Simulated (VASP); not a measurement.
# Dy3Hf (Fm-3m) in VASP: a series of runs

Runs on Dy3Hf. Level: PBE. Tasks: single point, relaxation of cell and atoms.

Program: VASP 6.6.1. These are calculated values, not measurements. Logs are shortened: lines on timing, memory, paths and dates and some standing lists are left out, and cuts for length are marked.

## Step 1: The cell of the first run

The structure is cubic, space group Fm-3m (No. 225). Conventional cell: a = 7.168 Å, b = 7.168 Å, c = 7.168 Å, α = 90.00°, β = 90.00°, γ = 90.00°. Dy (site symmetry -43m) has 10 Dy at 3.10 to 3.58 Å and 4 Hf at 3.10 Å within 4.1 Å. Dy (site symmetry m-3m) has 8 Dy at 3.10 Å and 6 Hf at 3.58 Å within 4.1 Å. Within 4.1 Å of Hf (site symmetry m-3m) lie 14 Dy at 3.10 to 3.58 Å.

The cell was built from a structure type or drawn by symmetry, and may not be a known phase.

## Step 2: Single point, PBE

INCAR reads:

```
SYSTEM = Dy3Hf
PREC = Accurate
ENCUT = 500
EDIFF = 1E-6
ISMEAR = 0
SIGMA = 0.1
LREAL = .False.
LASPH = .True.
NELM = 200
ALGO = Normal
ISIF = 2
LWAVE = .False.
LCHARG = .False.
GGA = PE
NBANDS = 26
GGA_COMPAT = .False.
LMAXMIX = 6
```

KPOINTS reads:

```
regular mesh
0
Gamma
  4 4 4
  0 0 0
```

POSCAR reads:

```
Dy3Hf
1.0
    0.0000000000      3.5841784000      3.5841784000
    3.5841784000      0.0000000000      3.5841784000
    3.5841784000      3.5841784000      0.0000000000
Dy Hf
3 1
Direct
    0.2500000000      0.2500000000      0.2500000000
    0.7500000000      0.7500000000      0.7500000000
    0.5000000000      0.5000000000      0.5000000000
    0.0000000000      0.0000000000      0.0000000000
```

Potentials or basis: VASP PAW PBE potentials, release 64 (Dy_3, Hf_pv), 4f in core.

Command:

```sh
cat potpaw_PBE.64/Dy_3/POTCAR potpaw_PBE.64/Hf_pv/POTCAR > POTCAR
mpirun -np 1 vasp_std > vasp.out
```

OUTCAR:

```text
SYSTEM = Dy3Hf
   PREC = Accurate
   ENCUT = 500
   EDIFF = 1E-6
   ISMEAR = 0
   LREAL = .False.
   LASPH = .True.
   NELM = 200
   ISIF = 2
   GGA = PE

 ion  position               nearest neighbor table
   1  0.250  0.250  0.250-   4 3.10   4 3.10   4 3.10   3 3.10   4 3.10   3 3.10   3 3.10   3 3.10
                             2 3.58   2 3.58   2 3.58   2 3.58   2 3.58   2 3.58
   2  0.750  0.750  0.750-   3 3.10   3 3.10   3 3.10   3 3.10   4 3.10   4 3.10   4 3.10   4 3.10
                             1 3.58   1 3.58   1 3.58   1 3.58   1 3.58   1 3.58
   3  0.500  0.500  0.500-   1 3.10   1 3.10   1 3.10   1 3.10   2 3.10   2 3.10   2 3.10   2 3.10
                             4 3.58   4 3.58   4 3.58   4 3.58   4 3.58   4 3.58
   4  0.000  0.000  0.000-   2 3.10   2 3.10   2 3.10   1 3.10   2 3.10   1 3.10   1 3.10   1 3.10
                             3 3.58   3 3.58   3 3.58   3 3.58   3 3.58   3 3.58

  LATTYP: Found a face centered cubic cell.
 ALAT       =     7.1683568000

  Lattice vectors:

 A1 = (   0.0000000000,   3.5841784000,   3.5841784000)
 A2 = (   3.5841784000,   0.0000000000,   3.5841784000)
 A3 = (   3.5841784000,   3.5841784000,   0.0000000000)

Analysis of symmetry for initial positions (statically):
=====================================================================
 Subroutine PRICEL returns:
 Original cell was already a primitive cell.

 Routine SETGRP: Setting up the symmetry group for a
 face centered cubic supercell.

 Subroutine GETGRP returns: Found 48 space group operations
 (whereof 48 operations were pure point group operations)
 out of a pool of 48 trial point group operations.

The static configuration has the point symmetry O_h .

Analysis of symmetry for dynamics (positions and initial velocities):
=====================================================================
 Subroutine PRICEL returns:
 Original cell was already a primitive cell.

 Routine SETGRP: Setting up the symmetry group for a
 face centered cubic supercell.

 Subroutine GETGRP returns: Found 48 space group operations
 (whereof 48 operations were pure point group operations)
 out of a pool of 48 trial point group operations.

The dynamic configuration has the point symmetry O_h .

 Subroutine INISYM returns: Found 48 space group operations
 (whereof 48 operations are pure point group operations),
 and found     1 'primitive' translations

----------------------------------------------------------------------------------------

                                     Primitive cell

  volume of cell :      92.0871

  direct lattice vectors                    reciprocal lattice vectors
     0.000000000  3.584178400  3.584178400    -0.139501985  0.139501985  0.139501985
     3.584178400  0.000000000  3.584178400     0.139501985 -0.139501985  0.139501985
     3.584178400  3.584178400  0.000000000     0.139501985  0.139501985 -0.139501985

  length of vectors
     5.068793703  5.068793703  5.068793703     0.241624525  0.241624525  0.241624525

  position of ions in fractional coordinates (direct lattice)
     0.250000000  0.250000000  0.250000000
     0.750000000  0.750000000  0.750000000
     0.500000000  0.500000000  0.500000000
     0.000000000  0.000000000  0.000000000

  ion indices of the primitive-cell ions
   primitive index   ion index
                 1           1
                 2           2
                 3           3
                 4           4

----------------------------------------------------------------------------------------

 KPOINTS: regular mesh

Automatic generation of k-mesh.
 Grid dimensions read from file:
 generate k-points for:    4    4    4

 Generating k-lattice:

  Cartesian coordinates                     Fractional coordinates (reciprocal lattice)
    -0.034875496  0.034875496  0.034875496     0.250000000  0.000000000  0.000000000
     0.034875496 -0.034875496  0.034875496     0.000000000  0.250000000  0.000000000
     0.034875496  0.034875496 -0.034875496     0.000000000  0.000000000  0.250000000

  Length of vectors
     0.060406131  0.060406131  0.060406131

  Shift w.r.t. Gamma in fractional coordinates (k-lattice)
     0.000000000  0.000000000  0.000000000

 Subroutine IBZKPT returns following result:
 ===========================================

 Found      8 irreducible k-points:

 Following reciprocal coordinates:
            Coordinates               Weight
  0.000000  0.000000  0.000000      1.000000
  0.250000  0.000000  0.000000      8.000000
  0.500000  0.000000  0.000000      4.000000
  0.250000  0.250000  0.000000      6.000000
  0.500000  0.250000  0.000000     24.000000
 -0.250000  0.250000  0.000000     12.000000
  0.500000  0.500000  0.000000      3.000000
 -0.250000  0.500000  0.250000      6.000000
   k-points           NKPTS =      8   k-points in BZ     NKDIM =      8   number of bands    NBANDS=     26
   number of dos      NEDOS =    301   number of ions     NIONS =      4
[... 50 lines left out ...]
  volume of cell :       92.09
 maximum number of plane-waves:      2362
 NGX is ok and might be reduce to    40
   NGX = 19   NGY = 19   NGZ = 19

 number of electron      36.9999998 magnetization

 Free energy of the ion-electron system (eV)
  ---------------------------------------------------
  ext. energy  EPLUGINS =         0.00000000
  ---------------------------------------------------
  free energy    TOTEN  =       -21.55549872 eV

  energy without entropy =      -21.52642098  energy(sigma->0) =      -21.54095985

 E-fermi :   4.8083     XC(G=0): -11.2177

 val. band max:        4.7434345699   @ k =   0.5000   0.0000   0.0000
 cond. band min:       4.8535674407   @ k =   0.5000   0.2500   0.0000
 fundamental gap:      0.1101328708
 Fermi energy:         4.8082943995

 k-point     1 :       0.0000    0.0000    0.0000
  band No.  band energies     occupation
      1     -25.5185      2.00000
      2     -25.5185      2.00000
      3     -25.5185      2.00000
      4     -18.2318      2.00000
      5     -18.2318      2.00000
      6     -18.2318      2.00000
[... 18 lines left out ...]
     25       9.4719      0.00000
     26       9.4719      0.00000

 k-point     2 :       0.2500    0.0000    0.0000
  band No.  band energies     occupation
      1     -25.5201      2.00000
      2     -25.5201      2.00000
      3     -25.5187      2.00000
      4     -18.3163      2.00000
      5     -18.3163      2.00000
      6     -18.3078      2.00000
[... 18 lines left out ...]
     25       8.2682      0.00000
     26       9.2559      0.00000

 k-point     3 :       0.5000    0.0000    0.0000
  band No.  band energies     occupation
      1     -25.5217      2.00000
      2     -25.5217      2.00000
      3     -25.5184      2.00000
      4     -18.3776      2.00000
      5     -18.3776      2.00000
      6     -18.3020      2.00000
[... 18 lines left out ...]
     25       9.5342      0.00000
     26       9.5342      0.00000

 k-point     4 :       0.2500    0.2500    0.0000
  band No.  band energies     occupation
      1     -25.5228      2.00000
      2     -25.5228      2.00000
      3     -25.5153      2.00000
      4     -18.4127      2.00000
      5     -18.4127      2.00000
      6     -18.1806      2.00000
[... 18 lines left out ...]
     25       7.5975      0.00000
     26       9.2727      0.00000

 k-point     5 :       0.5000    0.2500    0.0000
  band No.  band energies     occupation
      1     -25.5245      2.00000
      2     -25.5233      2.00000
      3     -25.5170      2.00000
      4     -18.4548      2.00000
      5     -18.4499      2.00000
      6     -18.2069      2.00000
[... 18 lines left out ...]
     25       7.9984      0.00000
     26       8.4923      0.00000

 k-point     6 :      -0.2500    0.2500    0.0000
  band No.  band energies     occupation
      1     -25.5217      2.00000
      2     -25.5215      2.00000
      3     -25.5196      2.00000
      4     -18.3866      2.00000
      5     -18.3728      2.00000
      6     -18.3267      2.00000
[... 18 lines left out ...]
     25       7.4717      0.00000
     26       9.1685      0.00000

 k-point     7 :       0.5000    0.5000    0.0000
  band No.  band energies     occupation
      1     -25.5272      2.00000
      2     -25.5272      2.00000
      3     -25.5135      2.00000
      4     -18.5183      2.00000
      5     -18.5183      2.00000
      6     -17.9941      2.00000
[... 18 lines left out ...]
     25       7.6732      0.00000
     26       7.6732      0.00000

 k-point     8 :      -0.2500    0.5000    0.2500
  band No.  band energies     occupation
      1     -25.5261      2.00000
      2     -25.5203      2.00000
      3     -25.5203      2.00000
      4     -18.5607      2.00000
      5     -18.2959      2.00000
      6     -18.2959      2.00000
[... 18 lines left out ...]
     25       8.2684      0.00000
     26       8.4423      0.00000

------------------------ aborting loop because EDIFF is reached ----------------------------------------

  FORCE on cell =-STRESS in cart. coord.  units (eV):
  Direction    XX          YY          ZZ          XY          YZ          ZX
  --------------------------------------------------------------------------------------
  -------------------------------------------------------------------------------------
  Total        8.8081558      8.8081558      8.8081558     -0.0000000      0.0000000      0.0000000
  in kB      153.2486721    153.2486721    153.2486721     -0.0000000      0.0000000      0.0000000
  external PRESSURE =     153.2486721 kB  Pullay stress =       0.0000000 kB

 VOLUME and BASIS-vectors are now :
 -----------------------------------------------------------------------------
  energy-cutoff  :      500.00
  volume of cell :       92.09
      direct lattice vectors                 reciprocal lattice vectors
     0.000000000  3.584178400  3.584178400    -0.139501985  0.139501985  0.139501985
     3.584178400  0.000000000  3.584178400     0.139501985 -0.139501985  0.139501985
     3.584178400  3.584178400  0.000000000     0.139501985  0.139501985 -0.139501985

 POSITION                                       TOTAL-FORCE (eV/Angst)
 -----------------------------------------------------------------------------------
      1.79209      1.79209      1.79209         0.000000      0.000000      0.000000
      5.37627      5.37627      5.37627        -0.000000     -0.000000     -0.000000
      3.58418      3.58418      3.58418         0.000000      0.000000      0.000000
      0.00000      0.00000      0.00000         0.000000      0.000000      0.000000
 -----------------------------------------------------------------------------------
    total drift:                               -0.000000      0.000000      0.000000

  FREE ENERGIE OF THE ION-ELECTRON SYSTEM (eV)
  ---------------------------------------------------
  free  energy   TOTEN  =       -21.5554987159 eV

  energy  without entropy=      -21.5264209812  energy(sigma->0) =      -21.54095985
```

Wall time 24 s (1 thread of AMD EPYC 9R45 (Zen 5), shared host); peak memory 0.2 GiB.

What came out:

* Free energy: -21.5555 eV
* Pressure: 15.3 GPa
* Band gap on the k mesh: zero (an odd number of electrons rules out a gap without spin polarisation)

Levels at points of the mesh, in eV from the Fermi level:
```tsv
k point	band 15	band 16	band 17	band 18	band 19	band 20	band 21	band 22	band 23	band 24
(0.00, 0.00, 0.00)	-2.67	-0.13	-0.13	-0.13	0.13	0.13	0.13	2.00	2.00	2.00
(0.50, 0.00, 0.00)	-0.73	-0.73	-0.53	-0.53	-0.51	-0.06	0.05	0.05	0.31	0.31
(0.50, 0.50, 0.00)	-2.12	-2.09	-0.31	-0.31	-0.29	0.13	2.05	2.05	2.18	2.18
```

Caveat: the k points lie up to 0.38 Å⁻¹ apart, too coarse for converged energies and pressures of a metal; spin-orbit coupling is left out, which moves the levels of the heavy elements; the 4f electrons are frozen in the core, so they carry no moment and show no levels. Spin polarisation is off, so any magnetic state and its effect on volume and gap are missing.

## Step 3: Single point, PBE

This run uses another cell than the first one, of 28.35 Å³/atom.

INCAR reads:

```
  ALGO = Normal
  EDIFF = 1E-6
  ENCUT = 500
  GGA = PE
  GGA_COMPAT = False
  ISIF = 2
  ISMEAR = 0
  LASPH = True
  LCHARG = False
  LMAXMIX = 6
  LREAL = False
  LWAVE = False
  NBANDS = 26
  NELM = 200
  PREC = Accurate
  SIGMA = 0.1
```

KPOINTS reads:

```
k-points
0
Gamma
  4 4 4
```

POSCAR reads:

```
Dy3Hf
1.0
    0.0000000000      3.8418271789      3.8418271789
    3.8418271789      0.0000000000      3.8418271789
    3.8418271789      3.8418271789      0.0000000000
Dy Hf
3 1
Direct
    0.2500000000      0.2500000000      0.2500000000
    0.7500000000      0.7500000000      0.7500000000
    0.5000000000      0.5000000000      0.5000000000
    0.0000000000      0.0000000000      0.0000000000
```

Potentials or basis: VASP PAW PBE potentials, release 64 (Dy_3, Hf_pv), 4f in core.

Command:

```sh
cat potpaw_PBE.64/Dy_3/POTCAR potpaw_PBE.64/Hf_pv/POTCAR > POTCAR
mpirun -np 1 vasp_std > vasp.out
```

Run time: 24 s. Hardware: 1 thread of AMD EPYC 9R45 (Zen 5), shared host; peak memory 0.2 GiB.

The run converged. Its results:

| Quantity | Value |
| --- | --- |
| Free energy | -22.4640 eV |
| Pressure | 0.6 GPa |
| Band gap on the k mesh | zero (an odd number of electrons rules out a gap without spin polarisation) |

Levels at points of the mesh, in eV from the Fermi level:
```
           k point  band 15  band 16  band 17  band 18  band 19  band 20  band 21  band 22  band 23  band 24
(0.00, 0.00, 0.00)    -1.96    -0.30    -0.30    -0.30    -0.17    -0.17    -0.17     1.72     1.72     1.72
(0.50, 0.00, 0.00)    -0.66    -0.66    -0.53    -0.53    -0.48    -0.06     0.10     0.10     0.36     0.36
(0.50, 0.50, 0.00)    -2.41    -2.29    -0.11    -0.11    -0.01     0.40     1.15     1.15     1.75     1.75
```

Caveat: spin-orbit coupling is left out, which moves the levels of the heavy elements; the 4f electrons are frozen in the core, so they carry no moment and show no levels.

## Step 4: Relaxation of cell and atoms, PBE

INCAR reads:

```
PREC = Accurate ; ENCUT = 500
EDIFF = 1E-7 ; ISMEAR = 0
SIGMA = 0.1 ; LREAL = False
LASPH = True ; NELM = 200
ALGO = Normal ; ISIF = 3
LWAVE = False ; LCHARG = False
GGA = PE ; IBRION = 2
NSW = 90 ; EDIFFG = -0.04
GGA_COMPAT = False ; NELMIN = 4
LMAXMIX = 6
```

KPOINTS reads:

```
Automatic mesh
0
Gamma
  4 4 4
```

POSCAR reads:

```
Dy3Hf
1.0
    0.0000000000      3.5841784000      3.5841784000
    3.5841784000      0.0000000000      3.5841784000
    3.5841784000      3.5841784000      0.0000000000
Dy Hf
3 1
Direct
    0.2500000000      0.2500000000      0.2500000000
    0.7500000000      0.7500000000      0.7500000000
    0.5000000000      0.5000000000      0.5000000000
    0.0000000000      0.0000000000      0.0000000000
```

Command:

```sh
cat potpaw_PBE.64/Dy_3/POTCAR potpaw_PBE.64/Hf_pv/POTCAR > POTCAR
mpirun -np 1 vasp_std > vasp.out
```

It took 85 s on 1 thread of AMD EPYC 9R45 (Zen 5), shared host; peak memory 0.21 GiB.

Results (log left out):

| Item | Value |
| --- | --- |
| Free energy | -22.4639 eV |
| Relaxed volume | 28.69 Å³/atom |
| Relaxed cell | a = 5.455 Å, b = 5.455 Å, c = 5.455 Å, α = 60.00°, β = 60.00°, γ = 60.00° |
| Space group after relaxing (to 0.1 Å) | Fm-3m (No. 225) |
| Energy gained by relaxing | 227.1 meV/atom |
| Ionic steps | 4 |
| Pressure after relaxing | 0.0 GPa |
| Band gap on the k mesh | zero (an odd number of electrons rules out a gap without spin polarisation) |

The path:
```csv
step,energy change (eV),largest force (eV/Å),pressure (GPa),volume (Å³)
1,0.0000,0.0000,15.31,92.09
2,-0.7837,0.0000,-3.82,124.64
3,-0.9079,0.0000,0.27,114.14
4,-0.9084,0.0000,-0.01,114.76
```

Final structure:
```yaml
crystal:
  lattice:
    - [0.00000, 3.85700, 3.85700]
    - [3.85700, 0.00000, 3.85700]
    - [3.85700, 3.85700, 0.00000]
  atoms:
    - { symbol: Dy, position: [0.25000, 0.25000, 0.25000] }
    - { symbol: Dy, position: [0.75000, 0.75000, 0.75000] }
    - { symbol: Dy, position: [0.50000, 0.50000, 0.50000] }
    - { symbol: Hf, position: [0.00000, 0.00000, 0.00000] }
```

Levels at points of the mesh, in eV from the Fermi level:
```csv
k point,band 16,band 17,band 18,band 19,band 20,band 21,band 22
"(0.00, 0.00, 0.00)",-0.30,-0.30,-0.30,-0.18,-0.18,-0.18,1.71
"(0.50, 0.00, 0.00)",-0.65,-0.53,-0.53,-0.49,-0.06,0.10,0.10
"(0.50, 0.50, 0.00)",-2.29,-0.10,-0.10,0.00,0.41,1.10,1.10
```

Caveat: the k points lie up to 0.35 Å⁻¹ apart in the final cell, too coarse for converged energies and pressures of a metal; the electronic state changed during the relaxation; the volume moved by over 15 % at a fixed basis, so the end points are rough; spin-orbit coupling is left out, which moves the levels of the heavy elements; the 4f electrons are frozen in the core, so they carry no moment and show no levels. Spin polarisation is off, so any magnetic state and its effect on volume and gap are missing.

## Step 5: Single point, PBE

This run uses another cell than the first one, of 28.26 Å³/atom.

INCAR reads:

```
SYSTEM = Dy3Hf
PREC = Accurate
ENCUT = 500
EDIFF = 1E-6
ISMEAR = 0
SIGMA = 0.1
LREAL = .False.
LASPH = .True.
NELM = 200
ALGO = Normal
ISIF = 2
LWAVE = .False.
LCHARG = .True.
GGA = PE
LELF = .True.
LVHAR = .True.
NBANDS = 26
GGA_COMPAT = .False.
LMAXMIX = 6
```

KPOINTS reads:

```
regular mesh
0
Gamma
  10 10 10
  0 0 0
```

POSCAR reads:

```
Dy3Hf
1.0
    0.0000000000      3.8376938684      3.8376938684
    3.8376938684      0.0000000000      3.8376938684
    3.8376938684      3.8376938684      0.0000000000
Dy Hf
3 1
Direct
    0.2500000000      0.2500000000      0.2500000000
    0.7500000000      0.7500000000      0.7500000000
    0.5000000000      0.5000000000      0.5000000000
    0.0000000000      0.0000000000      0.0000000000
```

Command:

```sh
cat potpaw_PBE.64/Dy_3/POTCAR potpaw_PBE.64/Hf_pv/POTCAR > POTCAR
mpirun -np 1 vasp_std > vasp.out
```

Wall time 1.8 min (1 thread of AMD EPYC 9R45 (Zen 5), shared host); peak memory 0.28 GiB.

It converged, with:

```yaml
Free_energy: -22.4203 eV
Pressure: 0.6 GPa
Band_gap_on_the_k_mesh: zero (an odd number of electrons rules out a gap without spin polarisation)
```

Levels at points of the mesh, in eV from the Fermi level:
| k point | band 15 | band 16 | band 17 | band 18 | band 19 | band 20 | band 21 | band 22 | band 23 | band 24 |
| --- | --- | --- | --- | --- | --- | --- | --- | --- | --- | --- |
| (0.00, 0.00, 0.00) | -1.94 | -0.26 | -0.26 | -0.26 | -0.13 | -0.13 | -0.13 | 1.76 | 1.76 | 1.76 |
| (0.50, 0.00, 0.00) | -0.62 | -0.62 | -0.50 | -0.50 | -0.45 | -0.03 | 0.13 | 0.13 | 0.40 | 0.40 |
| (0.50, 0.50, 0.00) | -2.38 | -2.26 | -0.08 | -0.08 | 0.01 | 0.43 | 1.19 | 1.19 | 1.79 | 1.79 |

Caveat: spin-orbit coupling is left out, which moves the levels of the heavy elements; the 4f electrons are frozen in the core, so they carry no moment and show no levels. Spin polarisation is off, so any magnetic state and its effect on volume and gap are missing.

## Step 6: Summary

```csv
task,cell,k mesh,gap on the mesh (eV),pressure (GPa)
single point,"a = 5.069 Å, angles 60.0°, 4 atoms",4 × 4 × 4,none,15.3
single point,"a = 5.433 Å, angles 60.0°, 4 atoms",4 × 4 × 4,none,0.6
relaxation of cell and atoms,"relaxed from a = 5.069 Å, angles 60.0°, 4 atoms",4 × 4 × 4,none,0.0
single point,"a = 5.427 Å, angles 60.0°, 4 atoms",10 × 10 × 10,none,0.6
```

Alike in all rows: level PBE; potentials or basis VASP PAW PBE potentials, release 64 (Dy_3, Hf_pv), 4f in core; no spin polarisation; cutoff (eV) 500; smearing gaussian 0.1 eV.

Caveats: some runs use coarse meshes; spin-orbit coupling is left out, which moves the levels of the heavy elements; the 4f electrons are frozen in the core, so they carry no moment and show no levels; the electronic state changed during the relaxation (at least some runs); the volume moved by over 15 % at a fixed basis, so the end points are rough (at least some runs).

Total energies depend on the potentials used, so only differences within one code and one set of settings carry meaning.
